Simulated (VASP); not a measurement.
# Ca3BiP: single point with r2SCAN

Crystal: Ca3BiP.

```xyz
5
Lattice="5.4175 0.0000 0.0000 0.0000 5.4175 0.0000 0.0000 0.0000 5.4175" Properties=species:S:1:pos:R:3 pbc="T T T"
Ca    0.0000    2.7087    2.7087
Ca    2.7087    0.0000    2.7087
Ca    2.7087    2.7087    0.0000
Bi    0.0000    0.0000    0.0000
P     2.7087    2.7087    2.7087
```

| Item | Value |
| --- | --- |
| Program | VASP 6.6.1 |
| Task | single point |
| Functional | r2SCAN |
| Potentials or basis | VASP PAW PBE potentials, release 64 (Ca_sv, Bi_d, P) |
| Cutoff | 520 eV |
| k mesh | 5 × 5 × 5 |
| Occupations | fermi-dirac, width 0.1 eV |
| Spin | no spin polarisation |
| Dipole correction | no |
| Further INCAR settings | ALGO = Normal; EDIFF = 1e-06; NBANDS = 33 |

```
Pressure               : -0.1 GPa
Band gap on the k mesh : 0.61 eV
```

Levels at points of the mesh, in eV from the valence-band top:
| k point | band 21 | band 22 | band 23 | band 24 | band 25 | band 26 | band 27 | band 28 | band 29 | band 30 |
| --- | --- | --- | --- | --- | --- | --- | --- | --- | --- | --- |
| (0.00, 0.00, 0.00) | -1.98 | -1.98 | 0.00 | 0.00 | 0.00 | 0.61 | 0.95 | 0.95 | 1.30 | 1.30 |

It took 3.3 min on 1 thread of Intel(R) Xeon(R) Platinum 8488C (Sapphire Rapids), on a shared host, peak memory 0.28 GiB.

Caveat: the PAW data sets were made with another functional, which shifts forces and pressure a little; spin-orbit coupling is left out, which moves the levels of the heavy elements.
